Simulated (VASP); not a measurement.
# LaAl2BRu2 (P4/mmm) in VASP: notebook, part 2 of 3

VASP 6.6.1. Earlier steps stand in the parts before.

### Step 4. Single point, PBEsol

This run uses another cell than the first one, of 17.15 Å³/atom.

The input, INCAR:

```
SYSTEM = LaAl2BRu2
PREC = Accurate
ENCUT = 520
EDIFF = 1E-7
ISMEAR = 1
SIGMA = 0.05
LREAL = .FALSE.
LASPH = .TRUE.
NELM = 80
ALGO = Normal
ISIF = 2
LWAVE = .FALSE.
LCHARG = .TRUE.
GGA = PS
LELF = .TRUE.
LVHAR = .TRUE.
NBANDS = 33
```

The input, KPOINTS:

```
Automatic mesh
0
G
  6 6 4
  0 0 0
```

The input, POSCAR:

```
LaAl2BRu2
1.0
    4.2452990988      0.0000000000      0.0000000000
    0.0000000000      4.2452990988      0.0000000000
    0.0000000000      0.0000000000      5.7080897252
La Al B Ru
1 2 1 2
Direct
    0.0000000000      0.0000000000      0.5000000000
    0.5000000000      0.5000000000      0.2537000000
    0.5000000000      0.5000000000      0.7463000000
    0.0000000000      0.0000000000      0.0000000000
    0.0000000000      0.5000000000      0.0000000000
    0.5000000000      0.0000000000      0.0000000000
```

Potentials or basis: VASP PAW PBE potentials, release 64 (La, Al, B, Ru_pv).

Started as:

```bash
cat potpaw_PBE.64/La/POTCAR potpaw_PBE.64/Al/POTCAR potpaw_PBE.64/B/POTCAR potpaw_PBE.64/Ru_pv/POTCAR > POTCAR
mpirun -np 1 vasp_std > vasp.out
```

OUTCAR:

```text
SYSTEM = LaAl2BRu2
   PREC = Accurate
   ENCUT = 520
   EDIFF = 1E-7
   ISMEAR = 1
   LREAL = .FALSE.
   LASPH = .TRUE.
   NELM = 80
   ISIF = 2
   GGA = PS

 ion  position               nearest neighbor table
   1  0.000  0.000  0.500-   4 2.85   4 2.85   2 3.31   3 3.31   2 3.31   3 3.31   2 3.31   3 3.31
                             2 3.31   3 3.31
   2  0.500  0.500  0.254-   5 2.57   6 2.57   6 2.57   5 2.57   3 2.81   3 2.90   1 3.31   1 3.31
                             1 3.31   1 3.31
   3  0.500  0.500  0.746-   5 2.57   6 2.57   6 2.57   5 2.57   2 2.81   2 2.90   1 3.31   1 3.31
                             1 3.31   1 3.31
   4  0.000  0.000  0.000-   5 2.12   6 2.12   5 2.12   6 2.12   1 2.85   1 2.85
   5  0.000  0.500  0.000-   4 2.12   4 2.12   2 2.57   3 2.57   2 2.57   3 2.57   6 3.00   6 3.00
                             6 3.00   6 3.00
[... 1076 lines left out ...]
  in kB      -64.1097631    -64.1097631    -52.7918163      0.0000000      0.0000000      0.0000000
  external PRESSURE =     -60.3371142 kB  Pullay stress =       0.0000000 kB

 VOLUME and BASIS-vectors are now :
 -----------------------------------------------------------------------------
  energy-cutoff  :      520.00
  volume of cell :      102.87
      direct lattice vectors                 reciprocal lattice vectors
     4.245299099  0.000000000  0.000000000     0.235554663  0.000000000  0.000000000
     0.000000000  4.245299099  0.000000000     0.000000000  0.235554663  0.000000000
     0.000000000  0.000000000  5.708089725     0.000000000  0.000000000  0.175189958

 POSITION                                       TOTAL-FORCE (eV/Angst)
 -----------------------------------------------------------------------------------
      0.00000      0.00000      2.85404         0.000000      0.000000      0.000000
      2.12265      2.12265      1.44814        -0.000000     -0.000000     -0.221801
      2.12265      2.12265      4.25995         0.000000     -0.000000      0.221801
      0.00000      0.00000      0.00000         0.000000      0.000000      0.000000
      0.00000      2.12265      0.00000         0.000000      0.000000      0.000000
      2.12265      0.00000      0.00000         0.000000      0.000000      0.000000
 -----------------------------------------------------------------------------------
    total drift:                                0.000000      0.000000     -0.000000

  FREE ENERGIE OF THE ION-ELECTRON SYSTEM (eV)
  ---------------------------------------------------
  free  energy   TOTEN  =       -44.4980366196 eV

  energy  without entropy=      -44.4975664116  energy(sigma->0) =      -44.49787988
```

OSZICAR:

```text
N       E                     dE             d eps       ncg     rms          rms(c)
DAV:   1     0.454516043492E+03    0.45452E+03   -0.23226E+04  2380   0.195E+03
DAV:   2     0.134730909883E+02   -0.44104E+03   -0.40583E+03  2231   0.406E+02
DAV:   3    -0.432924997438E+02   -0.56766E+02   -0.51748E+02  2872   0.133E+02
DAV:   4    -0.472454289256E+02   -0.39529E+01   -0.37853E+01  3511   0.332E+01
DAV:   5    -0.474462376538E+02   -0.20081E+00   -0.19912E+00  3084   0.593E+00    0.228E+01
DAV:   6    -0.463039717673E+02    0.11423E+01   -0.32683E+01  2686   0.314E+01    0.869E+00
DAV:   7    -0.445472461042E+02    0.17567E+01   -0.11038E+01  2944   0.213E+01    0.476E+00
DAV:   8    -0.445335841965E+02    0.13662E-01   -0.11944E+00  3168   0.605E+00    0.210E+00
DAV:   9    -0.445025845782E+02    0.31000E-01   -0.24936E-01  2839   0.292E+00    0.788E-01
DAV:  10    -0.444980706333E+02    0.45139E-02   -0.35630E-02  3312   0.125E+00    0.182E-01
DAV:  11    -0.444978522852E+02    0.21835E-03   -0.26189E-03  3255   0.297E-01    0.805E-02
DAV:  12    -0.444979489764E+02   -0.96691E-04   -0.46845E-04  3248   0.104E-01    0.529E-02
DAV:  13    -0.444980258304E+02   -0.76854E-04   -0.45671E-04  3080   0.931E-02    0.170E-02
DAV:  14    -0.444980299498E+02   -0.41193E-05   -0.43188E-05  3688   0.334E-02    0.135E-02
DAV:  15    -0.444980341281E+02   -0.41783E-05   -0.14421E-05  2936   0.142E-02    0.103E-02
DAV:  16    -0.444980365082E+02   -0.23801E-05   -0.21127E-05  3456   0.183E-02    0.183E-03
DAV:  17    -0.444980366653E+02   -0.15709E-06   -0.30488E-06  3368   0.580E-03    0.126E-03
DAV:  18    -0.444980366196E+02    0.45714E-07   -0.22523E-07  2648   0.257E-03
   1 F= -.44498037E+02 E0= -.44497880E+02  d E =-.470208E-03
```

stdout:

```text
POSCAR found type information on POSCAR LaAlB Ru
 POSCAR found :  4 types and       6 ions
 scaLAPACK will be used
 -----------------------------------------------------------------------------
|                                                                             |
|                                                                             |
|     You enforced a specific xc type in the INCAR file but a different       |
|     I HOPE YOU KNOW WHAT YOU ARE DOING!                                     |
|                                                                             |
 -----------------------------------------------------------------------------

 LDA part: xc-table for (Slater+PW92), standard interpolation
 POSCAR, INCAR and KPOINTS ok, starting setup
 FFT: planning ... GRIDC
 FFT: planning ... GRID_SOFT
 FFT: planning ... GRID
 WAVECAR not read
 entering main loop
```

Run time: 1.8 min. Hardware: 1 thread of Intel Xeon Platinum 8259CL at 2.50GHz (Skylake/Cascade Lake), shared host; peak memory 0.28 GiB.

What came out:

```
Free energy            : -44.4980 eV
Pressure               : -6.0 GPa
Largest force          : 0.222 eV/Å
Band gap on the k mesh : zero (bands 24 and 25 overlap by 0.38 eV)
```

Forces in eV/Å, atoms in the order of the input:
```
La   0.000  0.000  0.000
Al   0.000  0.000 -0.222
Al   0.000  0.000  0.222
B    0.000  0.000  0.000
Ru   0.000  0.000  0.000
Ru   0.000  0.000  0.000
```

Levels at points of the mesh, in eV from the Fermi level:
```tsv
k point	band 21	band 22	band 23	band 24	band 25	band 26	band 27	band 28
(0.00, 0.00, 0.00)	-0.91	-0.82	-0.82	-0.44	1.01	1.01	1.50	1.86
(0.50, 0.00, 0.00)	-1.94	-1.68	-0.57	0.08	0.31	0.77	1.38	2.21
(0.50, 0.50, 0.00)	-1.69	-1.00	-1.00	-0.67	-0.29	1.48	1.48	2.21
(0.00, 0.00, 0.50)	-1.15	-0.77	-0.77	-0.36	-0.24	1.01	2.15	2.15
(0.50, 0.00, 0.50)	-1.58	-1.56	-1.37	-1.33	1.06	1.68	2.00	2.09
(0.50, 0.50, 0.50)	-1.96	-0.68	-0.30	-0.14	-0.14	1.41	1.41	2.16
```

Caveat: the cell stands under tension; the PAW data sets were made with another functional, which shifts forces and pressure a little; spin-orbit coupling is left out, which moves the levels of the heavy elements.

### Step 5. Single point, PBEsol

This run uses another cell than the first one, of 17.56 Å³/atom.

The input, INCAR:

```
PREC = Accurate ; ENCUT = 520
EDIFF = 1E-7 ; ISMEAR = 1
SIGMA = 0.05 ; LREAL = F
LASPH = T ; NELM = 80
ALGO = Normal ; ISIF = 2
LWAVE = F ; LCHARG = T
GGA = PS ; LELF = T
LVHAR = T ; NBANDS = 33
```

The input, KPOINTS:

```
Automatic mesh
0
Gamma
  6 6 4
```

Edit POSCAR of step 4 so:

```diff
@@ -2,5 +2,5 @@
 1.0
-    4.2452990988      0.0000000000      0.0000000000
-    0.0000000000      4.2452990988      0.0000000000
-    0.0000000000      0.0000000000      5.7080897252
+    4.2795368604      0.0000000000      0.0000000000
+    0.0000000000      4.2795368604      0.0000000000
+    0.0000000000      0.0000000000      5.7541246948
 La Al B Ru
```

Potentials or basis: VASP PAW PBE potentials, release 64 (La, Al, B, Ru_pv).

Started as:

```bash
cat potpaw_PBE.64/La/POTCAR potpaw_PBE.64/Al/POTCAR potpaw_PBE.64/B/POTCAR potpaw_PBE.64/Ru_pv/POTCAR > POTCAR
mpirun -np 1 vasp_std > vasp.out
```

OUTCAR:

```text
PREC = Accurate
   ENCUT = 520
   EDIFF = 1E-7
   ISMEAR = 1
   LREAL = F
   LASPH = T
   NELM = 80
   ISIF = 2
   GGA = PS

 ion  position               nearest neighbor table
   1  0.000  0.000  0.500-   4 2.88   4 2.88   2 3.34   3 3.34   2 3.34   3 3.34   2 3.34   3 3.34
                             2 3.34   3 3.34
   2  0.500  0.500  0.254-   5 2.59   6 2.59   6 2.59   5 2.59   3 2.83   3 2.92   1 3.34   1 3.34
                             1 3.34   1 3.34
   3  0.500  0.500  0.746-   5 2.59   6 2.59   6 2.59   5 2.59   2 2.83   2 2.92   1 3.34   1 3.34
                             1 3.34   1 3.34
[... 1078 lines left out ...]
  Total       -6.3351134     -6.3351134     -5.0508628      0.0000000      0.0000000      0.0000000
  in kB      -96.3146091    -96.3146091    -76.7897651      0.0000000      0.0000000      0.0000000
  external PRESSURE =     -89.8063277 kB  Pullay stress =       0.0000000 kB

 VOLUME and BASIS-vectors are now :
 -----------------------------------------------------------------------------
  energy-cutoff  :      520.00
  volume of cell :      105.38
      direct lattice vectors                 reciprocal lattice vectors
     4.279536860  0.000000000  0.000000000     0.233670145  0.000000000  0.000000000
     0.000000000  4.279536860  0.000000000     0.000000000  0.233670145  0.000000000
     0.000000000  0.000000000  5.754124695     0.000000000  0.000000000  0.173788378

 POSITION                                       TOTAL-FORCE (eV/Angst)
 -----------------------------------------------------------------------------------
      0.00000      0.00000      2.87706         0.000000      0.000000      0.000000
      2.13977      2.13977      1.45982         0.000000     -0.000000     -0.351405
      2.13977      2.13977      4.29430        -0.000000      0.000000      0.351405
      0.00000      0.00000      0.00000         0.000000      0.000000      0.000000
      0.00000      2.13977      0.00000         0.000000      0.000000      0.000000
      2.13977      0.00000      0.00000         0.000000      0.000000      0.000000
 -----------------------------------------------------------------------------------
    total drift:                                0.000000      0.000000     -0.000000

  FREE ENERGIE OF THE ION-ELECTRON SYSTEM (eV)
  ---------------------------------------------------
  free  energy   TOTEN  =       -44.3806711603 eV

  energy  without entropy=      -44.3802497232  energy(sigma->0) =      -44.38053068
```

OSZICAR:

```text
N       E                     dE             d eps       ncg     rms          rms(c)
DAV:   1     0.473988750201E+03    0.47399E+03   -0.22988E+04  2316   0.192E+03
DAV:   2     0.137385750863E+02   -0.46025E+03   -0.42676E+03  2254   0.410E+02
DAV:   3    -0.431039162049E+02   -0.56842E+02   -0.51829E+02  2888   0.134E+02
DAV:   4    -0.470690479759E+02   -0.39651E+01   -0.37191E+01  3530   0.333E+01
DAV:   5    -0.472797930448E+02   -0.21075E+00   -0.20809E+00  3094   0.597E+00    0.218E+01
DAV:   6    -0.462470705416E+02    0.10327E+01   -0.33024E+01  2670   0.313E+01    0.889E+00
DAV:   7    -0.444152190168E+02    0.18319E+01   -0.11110E+01  2880   0.214E+01    0.450E+00
DAV:   8    -0.444204144808E+02   -0.51955E-02   -0.13274E+00  3285   0.598E+00    0.209E+00
DAV:   9    -0.443863953585E+02    0.34019E-01   -0.28174E-01  2815   0.309E+00    0.816E-01
DAV:  10    -0.443805707490E+02    0.58246E-02   -0.38408E-02  3360   0.125E+00    0.190E-01
DAV:  11    -0.443805298241E+02    0.40925E-04   -0.26869E-03  3144   0.283E-01    0.841E-02
DAV:  12    -0.443805906821E+02   -0.60858E-04   -0.53077E-04  3432   0.122E-01    0.497E-02
DAV:  13    -0.443806622096E+02   -0.71528E-04   -0.41769E-04  3144   0.911E-02    0.158E-02
DAV:  14    -0.443806653713E+02   -0.31617E-05   -0.45044E-05  3552   0.347E-02    0.121E-02
DAV:  15    -0.443806696769E+02   -0.43056E-05   -0.17469E-05  3040   0.168E-02    0.835E-03
DAV:  16    -0.443806710771E+02   -0.14002E-05   -0.10993E-05  3736   0.130E-02    0.303E-03
DAV:  17    -0.443806711359E+02   -0.58852E-07   -0.35717E-06  3327   0.803E-03    0.105E-03
DAV:  18    -0.443806711603E+02   -0.24389E-07   -0.20738E-07  2552   0.239E-03
   1 F= -.44380671E+02 E0= -.44380531E+02  d E =-.421437E-03
```

It took 1.9 min on 1 thread of Intel Xeon Platinum 8259CL at 2.50GHz (Skylake/Cascade Lake), shared host; peak memory 0.29 GiB.

What came out:

```
Free energy            : -44.3807 eV
Pressure               : -9.0 GPa
Largest force          : 0.351 eV/Å
Band gap on the k mesh : zero (bands 24 and 25 overlap by 0.38 eV)
```

Forces in eV/Å, atoms in the order of the input:
```
La   0.000  0.000  0.000
Al   0.000  0.000 -0.351
Al   0.000  0.000  0.351
B    0.000  0.000  0.000
Ru   0.000  0.000  0.000
Ru   0.000  0.000  0.000
```

Caveat: the cell stands under tension; the PAW data sets were made with another functional, which shifts forces and pressure a little; spin-orbit coupling is left out, which moves the levels of the heavy elements.

(Continued in part 3 of 3.)
